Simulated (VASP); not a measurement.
# NaMgF3 (P4/mmm) in VASP: notebook, part 2 of 2

VASP 6.6.1. The steps go on from the part before.

## 3. Single point, PBEsol (strain +0.080 along x and y, +0.000 along z)

Contents of INCAR:

```
SYSTEM = NaMgF3
ALGO = Normal
EDIFF = 1E-7
ENCUT = 520
GGA = PS
ISIF = 2
ISMEAR = 0
LASPH = .True.
LCHARG = .False.
LREAL = .False.
LWAVE = .False.
NBANDS = 23
NELM = 80
PREC = Accurate
SIGMA = 0.05
```

Contents of KPOINTS:

```
k-points
0
Gamma
  6 6 6
  0 0 0
```

Contents of POSCAR:

```
NaMgF3
1.0
    4.2669061200      0.0000000000      0.0000000000
    0.0000000000      4.2669061200      0.0000000000
    0.0000000000      0.0000000000      3.9508390000
Na Mg F
1 1 3
Direct
    0.0000000000      0.0000000000      0.0000000000
    0.5000000000      0.5000000000      0.5000000000
    0.5000000000      0.5000000000      0.0000000000
    0.5000000000      0.0000000000      0.5000000000
    0.0000000000      0.5000000000      0.5000000000
```

Potentials or basis: VASP PAW PBE potentials, release 64 (Na_pv, Mg, F).

Command:

```
$ cat potpaw_PBE.64/Na_pv/POTCAR potpaw_PBE.64/Mg/POTCAR potpaw_PBE.64/F/POTCAR > POTCAR
$ mpirun -np 1 vasp_std > vasp.out
```

OUTCAR:

```text
SYSTEM = NaMgF3
   EDIFF = 1E-7
   ENCUT = 520
   GGA = PS
   ISIF = 2
   ISMEAR = 0
   LASPH = .True.
   LREAL = .False.
   NELM = 80
   PREC = Accurate

 ion  position               nearest neighbor table
   1  0.000  0.000  0.000-
   2  0.500  0.500  0.500-   3 1.98   3 1.98   5 2.13   4 2.13   4 2.13   5 2.13
   3  0.500  0.500  0.000-   2 1.98   2 1.98
   4  0.500  0.000  0.500-   2 2.13   2 2.13
   5  0.000  0.500  0.500-   2 2.13   2 2.13

  LATTYP: Found a simple tetragonal cell.
 ALAT       =     4.2669061200
 C/A-ratio  =     0.9259259259

  Lattice vectors:

 A1 = (   4.2669061200,   0.0000000000,   0.0000000000)
 A2 = (   0.0000000000,   4.2669061200,   0.0000000000)
 A3 = (   0.0000000000,   0.0000000000,   3.9508390000)

Analysis of symmetry for initial positions (statically):
=====================================================================
 Subroutine PRICEL returns:
 Original cell was already a primitive cell.

 Routine SETGRP: Setting up the symmetry group for a
 simple tetragonal supercell.

 Subroutine GETGRP returns: Found 16 space group operations
 (whereof 16 operations were pure point group operations)
 out of a pool of 16 trial point group operations.

The static configuration has the point symmetry D_4h.

Analysis of symmetry for dynamics (positions and initial velocities):
=====================================================================
 Subroutine PRICEL returns:
 Original cell was already a primitive cell.

 Routine SETGRP: Setting up the symmetry group for a
 simple tetragonal supercell.

 Subroutine GETGRP returns: Found 16 space group operations
 (whereof 16 operations were pure point group operations)
 out of a pool of 16 trial point group operations.

[... 122 lines left out ...]
   EFERMI_NEDOS =   21; number of points for ismear=-14 and -15
   IALGO  =     38    algorithm
   IMIX   =      4    mixing-type and parameters
     AMIX     =   0.40;   BMIX     =  1.00
     AMIX_MAG =   1.60;   BMIX_MAG =  1.00
  volume/ion in A,a.u.               =      14.39        97.08
  Fermi-wavevector in a.u.,A,eV,Ry     =   1.223142  2.311403 20.355342  1.496075
  Thomas-Fermi vector in A             =   2.358263
   LORBIT       =      0    0 simple, 1 ext, 2 COOP (PROOUT), +10 PAW based schemes
   GGA     = PS    functional components
   LHFCALC =     F    Hartree Fock is set to
   AEXX    =    0.0000 exact exchange contribution
   IVDW    =     0    specifies the selected vdW correction
   LEPSILON=     F    determine dielectric tensor
   LRPA    =     F    only Hartree local field effects (RPA)
 non-spin polarized calculation
 Gauss-broadening in eV      SIGMA  =   0.05
  energy-cutoff  :      520.00
  volume of cell :       71.93
 maximum number of plane-waves:      1956
 NGX is ok and might be reduce to    32
   NGX = 15   NGY = 15   NGZ = 15

 number of electron      29.9999952 magnetization

 Free energy of the ion-electron system (eV)
  ---------------------------------------------------
  ext. energy  EPLUGINS =         0.00000000
  ---------------------------------------------------
  free energy    TOTEN  =       -24.53783352 eV

  energy without entropy =      -24.53783352  energy(sigma->0) =      -24.53783352

 E-fermi :  -2.1298     XC(G=0):  -8.6175

 val. band max:       -2.4463469489   @ k =   0.5000   0.5000   0.5000
 cond. band min:       2.7279278596   @ k =   0.0000   0.0000   0.0000
 fundamental gap:      5.1742748085
 Fermi energy:        -2.1298091679

 k-point     1 :       0.0000    0.0000    0.0000
  band No.  band energies     occupation
      1     -22.8776      2.00000
      2     -22.8776      2.00000
      3     -22.8757      2.00000
      4     -22.2851      2.00000
      5     -21.6607      2.00000
      6     -21.5264      2.00000
[... 613 lines left out ...]
     22      12.8697      0.00000
     23      13.5112      0.00000

 [... further k-points ...]

------------------------ aborting loop because EDIFF is reached ----------------------------------------

  FORCE on cell =-STRESS in cart. coord.  units (eV):
  Direction    XX          YY          ZZ          XY          YZ          ZX
  --------------------------------------------------------------------------------------
  -------------------------------------------------------------------------------------
  Total       -4.8208955     -4.8208955     -2.7921770      0.0000000     -0.0000000      0.0000000
  in kB     -107.3798493   -107.3798493    -62.1925004      0.0000000     -0.0000000      0.0000000
  external PRESSURE =     -92.3173996 kB  Pullay stress =       0.0000000 kB

 VOLUME and BASIS-vectors are now :
 -----------------------------------------------------------------------------
  energy-cutoff  :      520.00
  volume of cell :       71.93
      direct lattice vectors                 reciprocal lattice vectors
     4.266906120  0.000000000  0.000000000     0.234361847  0.000000000  0.000000000
     0.000000000  4.266906120  0.000000000     0.000000000  0.234361847  0.000000000
     0.000000000  0.000000000  3.950839000     0.000000000  0.000000000  0.253110795

 POSITION                                       TOTAL-FORCE (eV/Angst)
 -----------------------------------------------------------------------------------
      0.00000      0.00000      0.00000         0.000000      0.000000      0.000000
      2.13345      2.13345      1.97542         0.000000      0.000000      0.000000
      2.13345      2.13345      0.00000         0.000000      0.000000      0.000000
      2.13345      0.00000      1.97542         0.000000      0.000000      0.000000
      0.00000      2.13345      1.97542         0.000000      0.000000      0.000000
 -----------------------------------------------------------------------------------
    total drift:                                0.000000     -0.000000     -0.000000

  FREE ENERGIE OF THE ION-ELECTRON SYSTEM (eV)
  ---------------------------------------------------
  free  energy   TOTEN  =       -24.5378335171 eV

  energy  without entropy=      -24.5378335171  energy(sigma->0) =      -24.53783352
```

stdout:

```text
POSCAR found type information on POSCAR NaMgF
 POSCAR found :  3 types and       5 ions
 scaLAPACK will be used
 -----------------------------------------------------------------------------
|                                                                             |
|                                                                             |
|     You enforced a specific xc type in the INCAR file but a different       |
|     I HOPE YOU KNOW WHAT YOU ARE DOING!                                     |
|                                                                             |
 -----------------------------------------------------------------------------

 LDA part: xc-table for (Slater+PW92), standard interpolation
 POSCAR, INCAR and KPOINTS ok, starting setup
 FFT: planning ... GRIDC
 FFT: planning ... GRID_SOFT
 FFT: planning ... GRID
 WAVECAR not read
 entering main loop
```

It took 24 s on 1 thread of Intel Xeon 6975P-C (Granite Rapids), shared host; peak memory 0.2 GiB.

Results:

```
Free energy            : -24.5378 eV
Pressure               : -9.2 GPa
Band gap on the k mesh : 5.17 eV (least direct gap 5.54 eV)
```

Levels at points of the mesh, in eV from the valence-band top:
```csv
k point,band 13,band 14,band 15,band 16,band 17,band 18
"(0.00, 0.00, 0.00)",-0.38,-0.37,-0.37,5.17,11.39,12.77
"(0.50, 0.00, 0.00)",-0.63,-0.47,-0.38,7.80,8.14,13.19
"(0.50, 0.50, 0.00)",-0.62,-0.62,-0.02,9.24,9.82,9.82
"(0.00, 0.00, 0.50)",-0.60,-0.40,-0.40,8.19,8.30,13.08
"(0.50, 0.00, 0.50)",-0.87,-0.73,-0.01,9.57,9.91,10.25
"(0.50, 0.50, 0.50)",-0.01,0.00,0.00,9.52,11.40,11.40
```

Caveat: the cell differs from its parent crystal (strain +0.080 along x and y, +0.000 along z); the cell stands under tension; the PAW data sets were made with another functional, which shifts forces and pressure a little.
